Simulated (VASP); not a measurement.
# YbSn3 (Pm-3m) in VASP: single point with LDA

Aim: the single point of YbSn3 with LDA.

Program: VASP 6.6.1. These are calculated values, not measurements. Logs are shortened: lines on timing, memory, paths and dates and some standing lists are left out, and cuts for length are marked.

## (1) The cell of the first run

It takes space group Pm-3m (No. 221, cubic). The conventional cell has a = 4.571 Å, b = 4.571 Å, c = 4.571 Å, α = 90.00°, β = 90.00°, γ = 90.00°. Within 4.3 Å of Yb (site symmetry m-3m) lie 12 Sn at 3.23 Å. Within 4.3 Å of Sn (site symmetry 4/mmm) lie 4 Yb at 3.23 Å and 8 Sn at 3.23 Å.

## (2) Single point, LDA

Input file INCAR:

```
SYSTEM = YbSn3
PREC = Accurate
ENCUT = 600
EDIFF = 1E-6
ISMEAR = 0
SIGMA = 0.05
LREAL = .False.
LASPH = .True.
NELM = 200
ALGO = Normal
ISIF = 2
LWAVE = .False.
LCHARG = .False.
GGA = CA
NBANDS = 41
GGA_COMPAT = .False.
LMAXMIX = 6
```

Input file KPOINTS:

```
Automatic mesh
0
Gamma
  5 5 5
  0 0 0
```

Input file POSCAR:

```
YbSn3
1.0
    4.5706034451      0.0000000000      0.0000000000
    0.0000000000      4.5706034451      0.0000000000
    0.0000000000      0.0000000000      4.5706034451
Yb Sn
1 3
Direct
    0.0000000000      0.0000000000      0.0000000000
    0.0000000000      0.5000000000      0.5000000000
    0.5000000000      0.0000000000      0.5000000000
    0.5000000000      0.5000000000      0.0000000000
```

Potentials or basis: VASP PAW PBE potentials, release 64 (Yb, Sn_d).

The run is started by

```bash
$ cat potpaw_PBE.64/Yb/POTCAR potpaw_PBE.64/Sn_d/POTCAR > POTCAR
$ mpirun -np 1 vasp_std > vasp.out
```

OUTCAR:

```text
SYSTEM = YbSn3
   PREC = Accurate
   ENCUT = 600
   EDIFF = 1E-6
   ISMEAR = 0
   LREAL = .False.
   LASPH = .True.
   NELM = 200
   ISIF = 2
   GGA = CA

 ion  position               nearest neighbor table
   1  0.000  0.000  0.000-   2 3.23   3 3.23   4 3.23   2 3.23   3 3.23   2 3.23   4 3.23   2 3.23
                             3 3.23   4 3.23   3 3.23   4 3.23
   2  0.000  0.500  0.500-   1 3.23   3 3.23   4 3.23   1 3.23   4 3.23   1 3.23   3 3.23   1 3.23
                             3 3.23   4 3.23   4 3.23   3 3.23
   3  0.500  0.000  0.500-   1 3.23   2 3.23   4 3.23   1 3.23   4 3.23   2 3.23   4 3.23   4 3.23
                             1 3.23   2 3.23   1 3.23   2 3.23
   4  0.500  0.500  0.000-   1 3.23   2 3.23   3 3.23   2 3.23   3 3.23   1 3.23   3 3.23   3 3.23
                             1 3.23   2 3.23   2 3.23   1 3.23

  LATTYP: Found a simple cubic cell.
 ALAT       =     4.5706034451

  Lattice vectors:

 A1 = (   4.5706034451,   0.0000000000,   0.0000000000)
 A2 = (   0.0000000000,   4.5706034451,   0.0000000000)
 A3 = (   0.0000000000,   0.0000000000,   4.5706034451)

Analysis of symmetry for initial positions (statically):
=====================================================================
 Subroutine PRICEL returns:
 Original cell was already a primitive cell.

 Routine SETGRP: Setting up the symmetry group for a
 simple cubic supercell.

 Subroutine GETGRP returns: Found 48 space group operations
 (whereof 48 operations were pure point group operations)
 out of a pool of 48 trial point group operations.

The static configuration has the point symmetry O_h .

Analysis of symmetry for dynamics (positions and initial velocities):
=====================================================================
 Subroutine PRICEL returns:
 Original cell was already a primitive cell.

 Routine SETGRP: Setting up the symmetry group for a
 simple cubic supercell.

 Subroutine GETGRP returns: Found 48 space group operations
 (whereof 48 operations were pure point group operations)
 out of a pool of 48 trial point group operations.

The dynamic configuration has the point symmetry O_h .

 Subroutine INISYM returns: Found 48 space group operations
 (whereof 48 operations are pure point group operations),
 and found     1 'primitive' translations

----------------------------------------------------------------------------------------

                                     Primitive cell

  volume of cell :      95.4818

  direct lattice vectors                    reciprocal lattice vectors
     4.570603445  0.000000000  0.000000000     0.218789491  0.000000000  0.000000000
     0.000000000  4.570603445  0.000000000     0.000000000  0.218789491  0.000000000
     0.000000000  0.000000000  4.570603445     0.000000000  0.000000000  0.218789491

  length of vectors
     4.570603445  4.570603445  4.570603445     0.218789491  0.218789491  0.218789491

  position of ions in fractional coordinates (direct lattice)
     0.000000000  0.000000000  0.000000000
     0.000000000  0.500000000  0.500000000
     0.500000000  0.000000000  0.500000000
     0.500000000  0.500000000  0.000000000

  ion indices of the primitive-cell ions
   primitive index   ion index
                 1           1
                 2           2
                 3           3
                 4           4

----------------------------------------------------------------------------------------

 KPOINTS: Automatic mesh

Automatic generation of k-mesh.
 Grid dimensions read from file:
 generate k-points for:    5    5    5

 Generating k-lattice:

  Cartesian coordinates                     Fractional coordinates (reciprocal lattice)
     0.043757898  0.000000000  0.000000000     0.200000000  0.000000000  0.000000000
     0.000000000  0.043757898  0.000000000     0.000000000  0.200000000  0.000000000
     0.000000000  0.000000000  0.043757898     0.000000000  0.000000000  0.200000000

  Length of vectors
     0.043757898  0.043757898  0.043757898

  Shift w.r.t. Gamma in fractional coordinates (k-lattice)
     0.000000000  0.000000000  0.000000000

 Subroutine IBZKPT returns following result:
 ===========================================

 Found     10 irreducible k-points:

 Following reciprocal coordinates:
            Coordinates               Weight
  0.000000  0.000000  0.000000      1.000000
  0.200000  0.000000  0.000000      6.000000
  0.400000  0.000000  0.000000      6.000000
  0.200000  0.200000  0.000000     12.000000
  0.400000  0.200000  0.000000     24.000000
  0.400000  0.400000  0.000000     12.000000
  0.200000  0.200000  0.200000      8.000000
  0.400000  0.200000  0.200000     24.000000
  0.400000  0.400000  0.200000     24.000000
  0.400000  0.400000  0.400000      8.000000
   k-points           NKPTS =     10   k-points in BZ     NKDIM =     10   number of bands    NBANDS=     41
   number of dos      NEDOS =    301   number of ions     NIONS =      4
   total plane-waves  NPLWV =  64000
   dimension x,y,z NGX =    40 NGY =   40 NGZ =   40
   dimension x,y,z NGXF=    80 NGYF=   80 NGZF=   80
   ions per type =               1   3
   NGX,Y,Z   is equivalent  to a cutoff of  14.55, 14.55, 14.55 a.u.
   NGXF,Y,Z  is equivalent  to a cutoff of  29.10, 29.10, 29.10 a.u.
 SYSTEM =  YbSn3
   PREC   = accura    normal or accurate (medium, high low for compatibility)
   ISTART =      0    job   : 0-new  1-cont  2-samecut
   ICHARG =      2    charge: 1-file 2-atom 10-const
   ISPIN  =      1    spin polarized calculation?
   LNONCOLLINEAR =      F non collinear calculations
   LSORBIT =      F    spin-orbit coupling
   LASPH  =      T    aspherical Exc in radial PAW
   ENCUT  =  600.0 eV  44.10 Ry    6.64 a.u.   9.13  9.13  9.13*2*pi/ulx,y,z
   NELM   =    200;   NELMIN=  2; NELMDL= -5     # of ELM steps
   EDIFF  = 0.1E-05   stopping-criterion for ELM
   LREAL  =      F    real-space projection
   EDIFFG = 0.1E-04   stopping-criterion for IOM
   NSW    =      0    number of steps for IOM
   IBRION =     -1    ionic relax: 0-MD 1-quasi-New 2-CG
   NFREE  =      0    steps in history (QN), initial steepest desc. (CG)
   ISIF   =      2    stress and relaxation
   ISYM   =      2    0-nonsym 1-usesym 2-fastsym
   POTIM  = 0.5000    time-step for ionic-motion
   TEBEG  =    0.0;   TEEND  =   0.0 temperature during run
   PSTRESS=    0.0 pullay stress
   NELECT =      66.0000    total number of electrons
   NUPDOWN=      -1.0000    fix difference up-down
   EMIN   =  10.00;   EMAX   =-10.00  energy-range for DOS
   EFERMI =   0.00;   METHOD = LEGACY
   ISMEAR =     0;   SIGMA  =   0.05  broadening in eV -4-tet -1-fermi 0-gaus
   EFERMI_NEDOS =   21; number of points for ismear=-14 and -15
   IALGO  =     38    algorithm
   IMIX   =      4    mixing-type and parameters
     AMIX     =   0.40;   BMIX     =  1.00
     AMIX_MAG =   1.60;   BMIX_MAG =  1.00
  volume/ion in A,a.u.               =      23.87       161.09
  Fermi-wavevector in a.u.,A,eV,Ry     =   1.447491  2.735362 28.507346  2.095231
  Thomas-Fermi vector in A             =   2.565440
   LORBIT       =      0    0 simple, 1 ext, 2 COOP (PROOUT), +10 PAW based schemes
   GGA     = CA    functional components
   LHFCALC =     F    Hartree Fock is set to
   AEXX    =    0.0000 exact exchange contribution
   IVDW    =     0    specifies the selected vdW correction
   LEPSILON=     F    determine dielectric tensor
   LRPA    =     F    only Hartree local field effects (RPA)
 non-spin polarized calculation
 Gauss-broadening in eV      SIGMA  =   0.05
  energy-cutoff  :      600.00
  volume of cell :       95.48
 maximum number of plane-waves:      3199
 NGX is ok and might be reduce to    40
   NGX = 19   NGY = 19   NGZ = 19

 number of electron      66.0000008 magnetization

 Free energy of the ion-electron system (eV)
  ---------------------------------------------------
  ext. energy  EPLUGINS =         0.00000000
  ---------------------------------------------------
  free energy    TOTEN  =       -19.70649777 eV

  energy without entropy =      -19.70521250  energy(sigma->0) =      -19.70585513

 E-fermi :   7.7470     XC(G=0): -11.3663

 val. band max:        7.6834113235   @ k =   0.4000   0.2000   0.2000
 cond. band min:       7.8904340475   @ k =   0.4000   0.2000   0.0000
 fundamental gap:      0.2070227241
 Fermi energy:         7.7470311013

 k-point     1 :       0.0000    0.0000    0.0000
  band No.  band energies     occupation
      1     -43.6108      2.00000
      2     -16.1502      2.00000
      3     -16.1502      2.00000
      4     -16.1502      2.00000
      5     -13.6456      2.00000
      6     -13.6456      2.00000
[... 33 lines left out ...]
     40      10.9811      0.00000
     41      10.9811      0.00000

 k-point     2 :       0.2000    0.0000    0.0000
  band No.  band energies     occupation
      1     -43.6107      2.00000
      2     -16.1661      2.00000
      3     -16.1547      2.00000
      4     -16.1547      2.00000
      5     -13.6411      2.00000
      6     -13.6133      2.00000
[... 33 lines left out ...]
     40      12.1503      0.00000
     41      12.1974      0.00000

 k-point     3 :       0.4000    0.0000    0.0000
  band No.  band energies     occupation
      1     -43.6105      2.00000
      2     -16.1915      2.00000
      3     -16.1619      2.00000
      4     -16.1619      2.00000
      5     -13.6333      2.00000
      6     -13.5602      2.00000
[... 33 lines left out ...]
     40      11.4293      0.00000
     41      13.7464      0.00000

 k-point     4 :       0.2000    0.2000    0.0000
  band No.  band energies     occupation
      1     -43.6106      2.00000
      2     -16.1727      2.00000
      3     -16.1626      2.00000
      4     -16.1589      2.00000
      5     -13.6166      2.00000
      6     -13.6083      2.00000
[... 209 lines left out ...]
     40      11.9959      0.00000
     41      13.6184      0.00000

 k-point     9 :       0.4000    0.4000    0.2000
  band No.  band energies     occupation
      1     -43.6102      2.00000
      2     -16.1838      2.00000
      3     -16.1782      2.00000
      4     -16.1712      2.00000
      5     -13.5706      2.00000
      6     -13.5463      2.00000
[... 33 lines left out ...]
     40      12.7703      0.00000
     41      13.1554      0.00000

 k-point    10 :       0.4000    0.4000    0.4000
  band No.  band energies     occupation
      1     -43.6100      2.00000
      2     -16.1783      2.00000
      3     -16.1725      2.00000
      4     -16.1725      2.00000
      5     -13.5740      2.00000
      6     -13.5536      2.00000
[... 33 lines left out ...]
     40      13.3986      0.00000
     41      13.3990      0.00000

------------------------ aborting loop because EDIFF is reached ----------------------------------------

  FORCE on cell =-STRESS in cart. coord.  units (eV):
  Direction    XX          YY          ZZ          XY          YZ          ZX
  --------------------------------------------------------------------------------------
  -------------------------------------------------------------------------------------
  Total       -0.0034718     -0.0034718     -0.0034718     -0.0000000      0.0000000      0.0000000
  in kB       -0.0582561     -0.0582561     -0.0582561     -0.0000000      0.0000000      0.0000000
  external PRESSURE =      -0.0582561 kB  Pullay stress =       0.0000000 kB

 VOLUME and BASIS-vectors are now :
 -----------------------------------------------------------------------------
  energy-cutoff  :      600.00
  volume of cell :       95.48
      direct lattice vectors                 reciprocal lattice vectors
     4.570603445  0.000000000  0.000000000     0.218789491  0.000000000  0.000000000
     0.000000000  4.570603445  0.000000000     0.000000000  0.218789491  0.000000000
     0.000000000  0.000000000  4.570603445     0.000000000  0.000000000  0.218789491

 POSITION                                       TOTAL-FORCE (eV/Angst)
 -----------------------------------------------------------------------------------
      0.00000      0.00000      0.00000         0.000000      0.000000      0.000000
      0.00000      2.28530      2.28530         0.000000      0.000000      0.000000
      2.28530      0.00000      2.28530         0.000000      0.000000      0.000000
      2.28530      2.28530      0.00000         0.000000      0.000000      0.000000
 -----------------------------------------------------------------------------------
    total drift:                               -0.000000     -0.000000     -0.000000

  FREE ENERGIE OF THE ION-ELECTRON SYSTEM (eV)
  ---------------------------------------------------
  free  energy   TOTEN  =       -19.7064977654 eV

  energy  without entropy=      -19.7052124960  energy(sigma->0) =      -19.70585513
```

It took 3.2 min on 1 thread of Intel Xeon 8481C, shared host; peak memory 0.22 GiB.

Results:

| Item | Value |
| --- | --- |
| Free energy | -19.7065 eV |
| Pressure | 0.0 GPa |
| Band gap on the k mesh | zero (bands 33 and 34 overlap by 1.42 eV) |

Levels at points of the mesh, in eV from the Fermi level:
| k point | band 31 | band 32 | band 33 | band 34 | band 35 | band 36 |
| --- | --- | --- | --- | --- | --- | --- |
| (0.00, 0.00, 0.00) | -0.54 | -0.54 | 1.34 | 2.42 | 2.42 | 2.42 |

Caveat: the PAW data sets were made with another functional, which shifts forces and pressure a little; spin-orbit coupling is left out, which moves the levels of the heavy elements. Spin polarisation is off, so any magnetic state and its effect on volume and gap are missing.

The gap in the log of VASP goes by the Fermi energy; the results here count the filled bands.